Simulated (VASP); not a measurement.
# LaOF (R-3m) in VASP: single point with r2SCAN

Aim: the single point of LaOF with r2SCAN.

Program: VASP 6.6.1. These are calculated values, not measurements. Logs are shortened: lines on timing, memory, paths and dates and some standing lists are left out, and cuts for length are marked.

**1. The cell of the first run**

Symmetry: R-3m, No. 166, trigonal system. Conventional cell: a = 4.049 Å, b = 4.049 Å, c = 20.215 Å, α = 90.00°, β = 90.00°, γ = 120.00°. La (site symmetry 3m) has 4 O at 2.41 to 2.42 Å and 4 F at 2.58 to 2.60 Å within 3.2 Å. O (site symmetry 3m) has 4 La at 2.41 to 2.42 Å and 3 F at 2.91 Å and 3 O at 2.94 Å within 3.2 Å. Within 3.4 Å of F (site symmetry 3m) lie 4 La at 2.58 to 2.60 Å and 3 F at 2.78 Å and 3 O at 2.91 Å.

**2. Single point, r2SCAN**

POSCAR reads:

```
LaOF
1.0
    2.0244419890      1.1688121273      6.7382508817
   -2.0244419890      1.1688121273      6.7382508817
    0.0000000000     -2.3376242547      6.7382508817
La O F
2 2 2
Direct
    0.2581354732      0.2581354732      0.2581354732
    0.7418645268      0.7418645268      0.7418645268
    0.3772318997      0.3772318997      0.3772318997
    0.6227681003      0.6227681003      0.6227681003
    0.1293624594      0.1293624594      0.1293624594
    0.8706375406      0.8706375406      0.8706375406
```

INCAR.step1 reads:

```
SYSTEM = LaOF
PREC = Accurate
ENCUT = 520
ISMEAR = 0
SIGMA = 0.01
LREAL = .False.
LASPH = .True.
NELM = 100
NBANDS = 33
GGA = PE
ALGO = Normal
EDIFF = 1E-4
LWAVE = .True.
LCHARG = .False.
```

INCAR.step2 reads:

```
SYSTEM = LaOF
PREC = Accurate
ENCUT = 520
EDIFF = 1E-7
ISMEAR = 0
SIGMA = 0.01
LREAL = .False.
LASPH = .True.
NELM = 100
ALGO = Normal
ISIF = 2
LWAVE = .False.
LCHARG = .True.
METAGGA = R2SCAN
LMIXTAU = .True.
LELF = .True.
LVHAR = .True.
NBANDS = 33
ISTART = 1
```

KPOINTS reads:

```
regular mesh
0
Gamma
  6 6 6
  0 0 0
```

Potentials or basis: VASP PAW PBE potentials, release 64 (La, O, F).

On the command line:

```sh
$ cat potpaw_PBE.64/La/POTCAR potpaw_PBE.64/O/POTCAR potpaw_PBE.64/F/POTCAR > POTCAR
$ cp INCAR.step1 INCAR
$ mpirun -np 1 vasp_std > vasp.out
$ cp INCAR.step2 INCAR
$ mpirun -np 1 vasp_std > vasp.out
```

OUTCAR:

```text
SYSTEM = LaOF
   PREC = Accurate
   ENCUT = 520
   EDIFF = 1E-7
   ISMEAR = 0
   LREAL = .False.
   LASPH = .True.
   NELM = 100
   ISIF = 2
   METAGGA = R2SCAN
   ISTART = 1

 ion  position               nearest neighbor table
   1  0.258  0.258  0.258-   3 2.41   4 2.42   4 2.42   4 2.42   6 2.58   6 2.58   6 2.58   5 2.60

   2  0.742  0.742  0.742-   4 2.41   3 2.42   3 2.42   3 2.42   5 2.58   5 2.58   5 2.58   6 2.60

   3  0.377  0.377  0.377-   1 2.41   2 2.42   2 2.42   2 2.42
   4  0.623  0.623  0.623-   2 2.41   1 2.42   1 2.42   1 2.42
   5  0.129  0.129  0.129-   2 2.58   2 2.58   2 2.58   1 2.60
   6  0.871  0.871  0.871-   1 2.58   1 2.58   1 2.58   2 2.60

  LATTYP: Found a trigonal (rhomboedric) cell.
 ALAT       =     7.1322164928
 COS(alpha) =     0.8388643505

  Lattice vectors:

 A1 = (   2.0244419890,   1.1688121273,   6.7382508817)
 A2 = (  -2.0244419890,   1.1688121273,   6.7382508817)
 A3 = (   0.0000000000,  -2.3376242547,   6.7382508817)

Analysis of symmetry for initial positions (statically):
=====================================================================
 Subroutine PRICEL returns:
 Original cell was already a primitive cell.

 Routine SETGRP: Setting up the symmetry group for a
 trigonal (rhombohedral) supercell.

 Subroutine GETGRP returns: Found 12 space group operations
 (whereof 12 operations were pure point group operations)
 out of a pool of 12 trial point group operations.

The static configuration has the point symmetry D_3d.

Analysis of symmetry for dynamics (positions and initial velocities):
=====================================================================
 Subroutine PRICEL returns:
 Original cell was already a primitive cell.

 Routine SETGRP: Setting up the symmetry group for a
 trigonal (rhombohedral) supercell.

 Subroutine GETGRP returns: Found 12 space group operations
 (whereof 12 operations were pure point group operations)
 out of a pool of 12 trial point group operations.

The dynamic configuration has the point symmetry D_3d.

 Subroutine INISYM returns: Found 12 space group operations
 (whereof 12 operations are pure point group operations),
 and found     1 'primitive' translations

----------------------------------------------------------------------------------------

                                     Primitive cell

  volume of cell :      95.6640

[... 92 lines left out ...]
   LSORBIT =      F    spin-orbit coupling
   LASPH  =      T    aspherical Exc in radial PAW
   ENCUT  =  520.0 eV  38.22 Ry    6.18 a.u.  13.26 13.26 13.26*2*pi/ulx,y,z
   NELM   =    100;   NELMIN=  2; NELMDL=  0     # of ELM steps
   EDIFF  = 0.1E-06   stopping-criterion for ELM
   LREAL  =      F    real-space projection
   EDIFFG = 0.1E-05   stopping-criterion for IOM
   NSW    =      0    number of steps for IOM
   IBRION =     -1    ionic relax: 0-MD 1-quasi-New 2-CG
   NFREE  =      0    steps in history (QN), initial steepest desc. (CG)
   ISIF   =      2    stress and relaxation
   ISYM   =      2    0-nonsym 1-usesym 2-fastsym
   POTIM  = 0.5000    time-step for ionic-motion
   TEBEG  =    0.0;   TEEND  =   0.0 temperature during run
   PSTRESS=    0.0 pullay stress
   NELECT =      48.0000    total number of electrons
   NUPDOWN=      -1.0000    fix difference up-down
   EMIN   =  10.00;   EMAX   =-10.00  energy-range for DOS
   EFERMI =   0.00;   METHOD = LEGACY
   ISMEAR =     0;   SIGMA  =   0.01  broadening in eV -4-tet -1-fermi 0-gaus
   EFERMI_NEDOS =   21; number of points for ismear=-14 and -15
   IALGO  =     38    algorithm
   IMIX   =      4    mixing-type and parameters
     AMIX     =   0.40;   BMIX     =  1.00
     AMIX_MAG =   1.60;   BMIX_MAG =  1.00
  volume/ion in A,a.u.               =      15.94       107.60
  Fermi-wavevector in a.u.,A,eV,Ry     =   1.300886  2.458317 23.025183  1.692303
  Thomas-Fermi vector in A             =   2.432055
   LORBIT       =      0    0 simple, 1 ext, 2 COOP (PROOUT), +10 PAW based schemes
   METAGGA = R2SCAN    functional components
   LHFCALC =     F    Hartree Fock is set to
   AEXX    =    0.0000 exact exchange contribution
   IVDW    =     0    specifies the selected vdW correction
   LEPSILON=     F    determine dielectric tensor
   LRPA    =     F    only Hartree local field effects (RPA)
 non-spin polarized calculation
 Gauss-broadening in eV      SIGMA  =   0.01
  energy-cutoff  :      520.00
  volume of cell :       95.66
 maximum number of plane-waves:      2612
 NGX is ok and might be reduce to    54
   NGX = 27   NGY = 27   NGZ = 27

 number of electron      48.0000002 magnetization

 Free energy of the ion-electron system (eV)
  ---------------------------------------------------
  ext. energy  EPLUGINS =         0.00000000
  ---------------------------------------------------
  free energy    TOTEN  =      -102.78316841 eV

  energy without entropy =     -102.78316841  energy(sigma->0) =     -102.78316841

 E-fermi :   4.6101     XC(G=0): -10.6680

 val. band max:        4.5398280664   @ k =  -0.3333   0.3333   0.0000
 cond. band min:       9.2246889135   @ k =  -0.3333   0.3333   0.0000
 fundamental gap:      4.6848608471
 Fermi energy:         4.6100972759

 k-point     1 :       0.0000    0.0000    0.0000
  band No.  band energies     occupation
      1     -26.2213      2.00000
      2     -26.0262      2.00000
      3     -18.9897      2.00000
      4     -18.6424      2.00000
      5     -12.7482      2.00000
      6     -11.8157      2.00000
[... 853 lines left out ...]
     32      10.5434      0.00000
     33      10.6100      0.00000

 [... further k-points ...]
[... 5 lines left out ...]
  --------------------------------------------------------------------------------------
  -------------------------------------------------------------------------------------
  Total       -0.3127858     -0.3127858     -0.2828671      0.0000000      0.0000000      0.0000000
  in kB       -5.2385265     -5.2385265     -4.7374488      0.0000000      0.0000000      0.0000000
  external PRESSURE =      -5.0715006 kB  Pullay stress =       0.0000000 kB

 VOLUME and BASIS-vectors are now :
 -----------------------------------------------------------------------------
  energy-cutoff  :      520.00
  volume of cell :       95.66
      direct lattice vectors                 reciprocal lattice vectors
     2.024441989  1.168812127  6.738250882     0.246981639  0.142594916  0.049468822
    -2.024441989  1.168812127  6.738250882    -0.246981639  0.142594916  0.049468822
     0.000000000 -2.337624255  6.738250882     0.000000000 -0.285189831  0.049468822

 POSITION                                       TOTAL-FORCE (eV/Angst)
 -----------------------------------------------------------------------------------
      0.00000     -0.00000      5.21814         0.000000     -0.000000      0.011773
      0.00000     -0.00000     14.99661         0.000000      0.000000     -0.011773
      0.00000     -0.00000      7.62565         0.000000     -0.000000      0.003233
      0.00000     -0.00000     12.58910         0.000000      0.000000     -0.003233
      0.00000     -0.00000      2.61503         0.000000     -0.000000      0.001106
      0.00000     -0.00000     17.59972         0.000000      0.000000     -0.001106
 -----------------------------------------------------------------------------------
    total drift:                                0.000000      0.000000      0.000000

  FREE ENERGIE OF THE ION-ELECTRON SYSTEM (eV)
  ---------------------------------------------------
  free  energy   TOTEN  =      -102.7831684068 eV

  energy  without entropy=     -102.7831684068  energy(sigma->0) =     -102.78316841
```

OUTCAR.step1:

```text
SYSTEM = LaOF
   PREC = Accurate
   ENCUT = 520
   ISMEAR = 0
   LREAL = .False.
   LASPH = .True.
   NELM = 100
[... 1103 lines left out ...]
      0.00000     -0.00000     12.58910         0.000000     -0.000000      0.012384
      0.00000     -0.00000      2.61503         0.000000      0.000000     -0.011400
      0.00000     -0.00000     17.59972         0.000000     -0.000000      0.011400
 -----------------------------------------------------------------------------------
    total drift:                                0.000000      0.000000      0.000000

  FREE ENERGIE OF THE ION-ELECTRON SYSTEM (eV)
  ---------------------------------------------------
  free  energy   TOTEN  =       -46.5587396299 eV

  energy  without entropy=      -46.5587396299  energy(sigma->0) =      -46.55873963
```

OSZICAR.step1:

```text
N       E                     dE             d eps       ncg     rms          rms(c)
DAV:   1     0.639489883417E+03    0.63949E+03   -0.19471E+04  2272   0.229E+03
DAV:   2     0.144880154508E+03   -0.49461E+03   -0.44504E+03  2528   0.382E+02
DAV:   3    -0.242745597231E+02   -0.16915E+03   -0.16020E+03  3137   0.228E+02
DAV:   4    -0.507830982601E+02   -0.26509E+02   -0.25524E+02  3657   0.852E+01
DAV:   5    -0.521217906211E+02   -0.13387E+01   -0.13354E+01  3594   0.218E+01    0.145E+01
DAV:   6    -0.464179292570E+02    0.57039E+01   -0.42057E+01  3376   0.352E+01    0.638E+00
DAV:   7    -0.465703857771E+02   -0.15246E+00   -0.41187E+00  3927   0.161E+01    0.356E+00
DAV:   8    -0.465988892854E+02   -0.28504E-01   -0.12641E+00  3608   0.712E+00    0.170E+00
DAV:   9    -0.465583582492E+02    0.40531E-01   -0.17259E-01  3512   0.275E+00    0.831E-01
DAV:  10    -0.465558245883E+02    0.25337E-02   -0.14955E-01  3472   0.207E+00    0.217E-01
DAV:  11    -0.465587622600E+02   -0.29377E-02   -0.22319E-02  3552   0.994E-01    0.144E-01
DAV:  12    -0.465586983002E+02    0.63960E-04   -0.33161E-03  3912   0.378E-01    0.526E-02
DAV:  13    -0.465587396299E+02   -0.41330E-04   -0.71058E-04  3008   0.157E-01
   1 F= -.46558740E+02 E0= -.46558740E+02  d E =-.268159E-18
```

Run time: 62 min. Hardware: 1 thread of Intel Xeon Platinum 8488C (Sapphire Rapids), shared host; peak memory 0.5 GiB.

What came out:

| Item | Value |
| --- | --- |
| Free energy | -102.7832 eV |
| Pressure | -0.5 GPa |
| Largest force | 0.012 eV/Å |
| Band gap on the k mesh | 4.68 eV, direct |

Forces on the atoms (eV/Å):
```
La   0.000  0.000  0.012
La   0.000  0.000 -0.012
O    0.000  0.000  0.003
O    0.000  0.000 -0.003
F    0.000  0.000  0.001
F    0.000  0.000 -0.001
```

Caveat: the PAW data sets were made with another functional, which shifts forces and pressure a little; spin-orbit coupling is left out, which moves the levels of the heavy elements.
